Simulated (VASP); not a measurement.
# LiF (Fm-3m) in VASP: further runs

The runs below take LiF through single point, relaxation of cell and atoms, with HSE06.

Everything below comes from runs of VASP 6.6.1. Logs are shortened: lines on timing, memory, paths and dates and some standing lists are left out, and cuts for length are marked.

### Step 1. The cell of the first run

It takes space group Fm-3m (No. 225, cubic). Conventional cell: a = 4.011 Å, b = 4.011 Å, c = 4.011 Å, α = 90.00°, β = 90.00°, γ = 90.00°. Within 2.7 Å of Li (site symmetry m-3m) lie 6 F at 2.01 Å. Within 2.7 Å of F (site symmetry m-3m) lie 6 Li at 2.01 Å.

### Step 2. Single point, HSE06

Contents of POSCAR:

```
LiF
1.0
    0.0000000000      2.0055298995      2.0055298995
    2.0055298995      0.0000000000      2.0055298995
    2.0055298995      2.0055298995      0.0000000000
Li F
1 1
Direct
    0.0000000000      0.0000000000      0.0000000000
    0.5000000000      0.5000000000      0.5000000000
```

Contents of INCAR.step1:

```
SYSTEM = LiF
PREC = Accurate ; ENCUT = 520
EDIFF = 1E-5 ; ISMEAR = 0
SIGMA = 0.02 ; LREAL = .False.
LASPH = .True. ; NELM = 60
ALGO = Normal ; ISIF = 2
LWAVE = .True. ; GGA = PE
NBANDS = 12 ; LUSENCCL = .False.
```

Contents of INCAR.step2:

```
SYSTEM = LiF
PREC = Accurate ; ENCUT = 520
EDIFF = 1E-7 ; ISMEAR = 0
SIGMA = 0.02 ; LREAL = .False.
LASPH = .True. ; NELM = 60
ALGO = Normal ; ISIF = 2
LWAVE = .False. ; LCHARG = .True.
GGA = PE ; LHFCALC = .True.
HFSCREEN = 0.2079 ; PRECFOCK = Normal
LELF = .True. ; LVHAR = .True.
ISTART = 1 ; NBANDS = 12
LUSENCCL = .False.
```

Contents of KPOINTS:

```
regular mesh
0
Gamma
  8 8 8
  0 0 0
```

Potentials or basis: VASP PAW PBE potentials, release 64 (Li_sv, F).

Run with:

```bash
$ cat potpaw_PBE.64/Li_sv/POTCAR potpaw_PBE.64/F/POTCAR > POTCAR
$ cp INCAR.step1 INCAR
$ mpirun -np 1 vasp_std > vasp.out
$ cp INCAR.step2 INCAR
$ mpirun -np 1 vasp_std > vasp.out
```

OUTCAR:

```text
SYSTEM = LiF
   PREC = Accurate
   ENCUT = 520
   EDIFF = 1E-7
   ISMEAR = 0
   LREAL = .False.
   LASPH = .True.
   NELM = 60
   ISIF = 2
   GGA = PE
   LHFCALC = .True.
   HFSCREEN = 0.2079
   PRECFOCK = Normal
   ISTART = 1

 ion  position               nearest neighbor table
   1  0.000  0.000  0.000-   2 2.01   2 2.01   2 2.01   2 2.01   2 2.01   2 2.01
   2  0.500  0.500  0.500-   1 2.01   1 2.01   1 2.01   1 2.01   1 2.01   1 2.01

  LATTYP: Found a face centered cubic cell.
 ALAT       =     4.0110597990

  Lattice vectors:

 A1 = (   0.0000000000,   2.0055298995,   2.0055298995)
 A2 = (   2.0055298995,   0.0000000000,   2.0055298995)
 A3 = (   2.0055298995,   2.0055298995,   0.0000000000)

Analysis of symmetry for initial positions (statically):
=====================================================================
 Subroutine PRICEL returns:
 Original cell was already a primitive cell.

 Routine SETGRP: Setting up the symmetry group for a
 face centered cubic supercell.

 Subroutine GETGRP returns: Found 48 space group operations
 (whereof 48 operations were pure point group operations)
 out of a pool of 48 trial point group operations.

The static configuration has the point symmetry O_h .

Analysis of symmetry for dynamics (positions and initial velocities):
=====================================================================
 Subroutine PRICEL returns:
 Original cell was already a primitive cell.

 Routine SETGRP: Setting up the symmetry group for a
 face centered cubic supercell.

 Subroutine GETGRP returns: Found 48 space group operations
 (whereof 48 operations were pure point group operations)
 out of a pool of 48 trial point group operations.

The dynamic configuration has the point symmetry O_h .

 Subroutine INISYM returns: Found 48 space group operations
 (whereof 48 operations are pure point group operations),
 and found     1 'primitive' translations

----------------------------------------------------------------------------------------

                                     Primitive cell

  volume of cell :      16.1331

  direct lattice vectors                    reciprocal lattice vectors
     0.000000000  2.005529899  2.005529899    -0.249310669  0.249310669  0.249310669
     2.005529899  0.000000000  2.005529899     0.249310669 -0.249310669  0.249310669
     2.005529899  2.005529899  0.000000000     0.249310669  0.249310669 -0.249310669

  length of vectors
[... 101 lines left out ...]
     AMIX     =   0.40;   BMIX     =  1.00
     AMIX_MAG =   1.60;   BMIX_MAG =  1.00
  volume/ion in A,a.u.               =       8.07        54.44
  Fermi-wavevector in a.u.,A,eV,Ry     =   1.395840  2.637755 26.509180  1.948370
  Thomas-Fermi vector in A             =   2.519253
   LORBIT       =      0    0 simple, 1 ext, 2 COOP (PROOUT), +10 PAW based schemes
   GGA     = PE    functional components
   LHFCALC =     T    Hartree Fock is set to
   PRECFOCK=normal    Normal, Fast or Accurate (Low or Medium for compatibility)
   ENCUT4O =  -1.0   cutoff for four orbital integrals eV
   NKREDX  =     1    reduce k-point grid by
   NKREDY  =     1    reduce k-point grid by
   NKREDZ  =     1    reduce k-point grid by
   AEXX    =    0.2500 exact exchange contribution
   HFSCREEN=    0.2079 screening length (either q_TF or 0.3 A-1)
   HFSCREENC=   0.2079 screening length for correlation (either q_TF or 0.3 A-1)
   ENCUTFOCK=  -1.0 apply spherical cutoff to Coloumb kernel
   IVDW    =     0    specifies the selected vdW correction
   LEPSILON=     F    determine dielectric tensor
   LRPA    =     F    only Hartree local field effects (RPA)
 non-spin polarized calculation
 Gauss-broadening in eV      SIGMA  =   0.02
  energy-cutoff  :      520.00
  volume of cell :       16.13
 maximum number of plane-waves:       445
 NGX is ok and might be reduce to    24
  NGX = 16; NGY = 16; NGZ = 16

 number of electron       9.9999994 magnetization

 Free energy of the ion-electron system (eV)
  ---------------------------------------------------
  ext. energy  EPLUGINS =         0.00000000
  ---------------------------------------------------
  free energy    TOTEN  =       -11.38752978 eV

  energy without entropy =      -11.38752978  energy(sigma->0) =      -11.38752978

 E-fermi :  -2.4220     XC(G=0):  -8.2137

 val. band max:       -2.6566013080   @ k =   0.0000   0.0000   0.0000
 cond. band min:       8.8549920366   @ k =   0.0000   0.0000   0.0000
 fundamental gap:     11.5115933445
 Fermi energy:        -2.4219621473

 k-point     1 :       0.0000    0.0000    0.0000
  band No.  band energies     occupation
      1     -45.6013      2.00000
      2     -24.2669      2.00000
      3      -2.6566      2.00000
      4      -2.6566      2.00000
      5      -2.6566      2.00000
      6       8.8550      0.00000
      7      24.1227      0.00000
      8      24.1227      0.00000
      9      24.1227      0.00000
     10      24.3049      0.00000
     11      24.3049      0.00000
     12      24.3049      0.00000
[... 331 lines left out ...]
 k-point    24 :      -0.3750    0.2500    0.1250
  band No.  band energies     occupation
      1     -45.5293      2.00000
      2     -23.6769      2.00000
      3      -5.1433      2.00000
      4      -3.9542      2.00000
      5      -3.1788      2.00000
      6      12.3416      0.00000
      7      15.7548      0.00000
      8      18.9774      0.00000
      9      19.2790      0.00000
     10      27.7567      0.00000
     11      28.8900      0.00000
     12      34.6060      0.00000

 [... further k-points ...]

------------------------ aborting loop because EDIFF is reached ----------------------------------------

  FORCE on cell =-STRESS in cart. coord.  units (eV):
  Direction    XX          YY          ZZ          XY          YZ          ZX
  --------------------------------------------------------------------------------------
  -------------------------------------------------------------------------------------
  Total       -0.0115619     -0.0115619     -0.0115619     -0.0000000     -0.0000000     -0.0000000
  in kB       -1.1482124     -1.1482124     -1.1482124     -0.0000000     -0.0000000     -0.0000000
  external PRESSURE =      -1.1482124 kB  Pullay stress =       0.0000000 kB

 VOLUME and BASIS-vectors are now :
 -----------------------------------------------------------------------------
  energy-cutoff  :      520.00
  volume of cell :       16.13
      direct lattice vectors                 reciprocal lattice vectors
     0.000000000  2.005529899  2.005529899    -0.249310669  0.249310669  0.249310669
     2.005529899  0.000000000  2.005529899     0.249310669 -0.249310669  0.249310669
     2.005529899  2.005529899  0.000000000     0.249310669  0.249310669 -0.249310669

 POSITION                                       TOTAL-FORCE (eV/Angst)
 -----------------------------------------------------------------------------------
      0.00000      0.00000      0.00000         0.000000     -0.000000     -0.000000
      2.00553      2.00553      2.00553         0.000000      0.000000      0.000000
 -----------------------------------------------------------------------------------
    total drift:                                0.000000      0.000000      0.000000

  FREE ENERGIE OF THE ION-ELECTRON SYSTEM (eV)
  ---------------------------------------------------
  free  energy   TOTEN  =       -11.3875297815 eV

  energy  without entropy=      -11.3875297815  energy(sigma->0) =      -11.38752978
```

Wall time 11 min (1 × NVIDIA H100 80GB with 1 thread of AMD EPYC 7R13 (Zen 3), shared host); peak memory 1.2 GiB.

Results:

| Item | Value |
| --- | --- |
| Free energy | -11.3875 eV |
| Band gap on the k mesh | 11.51 eV |

Caveat: the cutoff is under 1.25 times the usual one of these potentials, so pressure, stress and relaxed cells hold a basis-set (Pulay) error; the PAW data sets were made with another functional, which shifts forces and pressure a little. A k mesh can miss the band edges.

### Step 3. Relaxation of cell and atoms, HSE06

This run uses another cell than the first one, of 8.17 Å³/atom.

Contents of POSCAR:

```
LiF
1.0
    0.0000000000      2.0140000000      2.0140000000
    2.0140000000      0.0000000000      2.0140000000
    2.0140000000      2.0140000000      0.0000000000
Li F
1 1
Direct
    0.0000000000      0.0000000000      0.0000000000
    0.5000000000      0.5000000000      0.5000000000
```

Contents of INCAR.step1:

```
SYSTEM = LiF
PREC     = Accurate       ! precision mode
ENCUT    = 600            ! plane-wave cutoff, eV
EDIFF    = 1E-5           ! SCF threshold, eV
ISMEAR   = 0              ! smearing method
SIGMA    = 0.02           ! smearing width, eV
LREAL    = .FALSE.        ! projectors in reciprocal space
LASPH    = .TRUE.         ! aspherical terms in the spheres
NELM     = 100            ! most SCF steps
ALGO     = Normal         ! electronic algorithm
LWAVE    = .TRUE.         ! write WAVECAR
LCHARG   = .FALSE.        ! write CHGCAR
GGA      = PE             ! functional
NBANDS   = 12             ! bands
LUSENCCL = .FALSE.
```

Contents of INCAR.step2:

```
SYSTEM = LiF
PREC     = Accurate       ! precision mode
ENCUT    = 600            ! plane-wave cutoff, eV
EDIFF    = 1E-6           ! SCF threshold, eV
ISMEAR   = 0              ! smearing method
SIGMA    = 0.02           ! smearing width, eV
LREAL    = .FALSE.        ! projectors in reciprocal space
LASPH    = .TRUE.         ! aspherical terms in the spheres
NELM     = 100            ! most SCF steps
ALGO     = Normal         ! electronic algorithm
ISIF     = 3              ! what is computed and relaxed
LWAVE    = .FALSE.        ! write WAVECAR
LCHARG   = .FALSE.        ! write CHGCAR
GGA      = PE             ! functional
LHFCALC  = .TRUE.         ! exact exchange
HFSCREEN = 0.2079         ! screening, 1/A
PRECFOCK = Normal       
IBRION   = 2              ! ionic algorithm
NSW      = 35             ! ionic steps
EDIFFG   = -0.005         ! ionic threshold
ISTART   = 1            
LUSENCCL = .FALSE.
```

Contents of KPOINTS:

```
regular mesh
0
G
  8 8 8
  0 0 0
```

Potentials or basis: VASP PAW PBE potentials, release 64 (Li_sv, F).

Run with:

```bash
$ cat potpaw_PBE.64/Li_sv/POTCAR potpaw_PBE.64/F/POTCAR > POTCAR
$ cp INCAR.step1 INCAR
$ mpirun -np 1 vasp_std > vasp.out
$ cp INCAR.step2 INCAR
$ mpirun -np 1 vasp_std > vasp.out
```

Run time: 29 min. Hardware: 1 × NVIDIA H100 80GB with 1 thread of AMD EPYC 7R13 (Zen 3), shared host; peak memory 1.2 GiB.

The run converged. Its results:

| Quantity | Value |
| --- | --- |
| Free energy | -11.3915 eV |
| Relaxed volume | 7.99 Å³/atom |
| Relaxed cell | a = 2.827 Å, b = 2.827 Å, c = 2.827 Å, α = 60.00°, β = 60.00°, γ = 60.00° |
| Space group after relaxing (to 0.1 Å) | Fm-3m (No. 225) |
| Energy gained by relaxing | 0.8 meV/atom |
| Ionic steps | 3 |
| Pressure after relaxing | 0.0 GPa |
| Band gap on the k mesh | 11.60 eV |

The path:
```tsv
step	energy change (eV)	largest force (eV/Å)	pressure (GPa)	volume (Å³)
1	0.0000	0.0000	-1.52	16.34
2	-0.0013	0.0000	-0.75	16.16
3	-0.0016	0.0000	0.03	15.98
```

Final structure:
```xyz
2
Lattice="0.0000 1.9993 1.9993 1.9993 0.0000 1.9993 1.9993 1.9993 0.0000" Properties=species:S:1:pos:R:3 pbc="T T T"
Li    0.0000    0.0000    0.0000
F     1.9993    1.9993    1.9993
```

Levels at points of the mesh, in eV from the valence-band top:
| k point | band 3 | band 4 | band 5 | band 6 | band 7 | band 8 |
| --- | --- | --- | --- | --- | --- | --- |
| (0.00, 0.00, 0.00) | 0.00 | 0.00 | 0.00 | 11.60 | 26.91 | 26.91 |
| (0.50, 0.00, 0.00) | -2.73 | -0.26 | -0.26 | 13.23 | 19.67 | 21.57 |
| (0.50, 0.50, 0.00) | -3.22 | -1.09 | -1.09 | 17.62 | 18.88 | 20.27 |

Caveat: the cutoff is under 1.25 times the usual one of these potentials, so pressure, stress and relaxed cells hold a basis-set (Pulay) error; the PAW data sets were made with another functional, which shifts forces and pressure a little. A k mesh can miss the band edges.
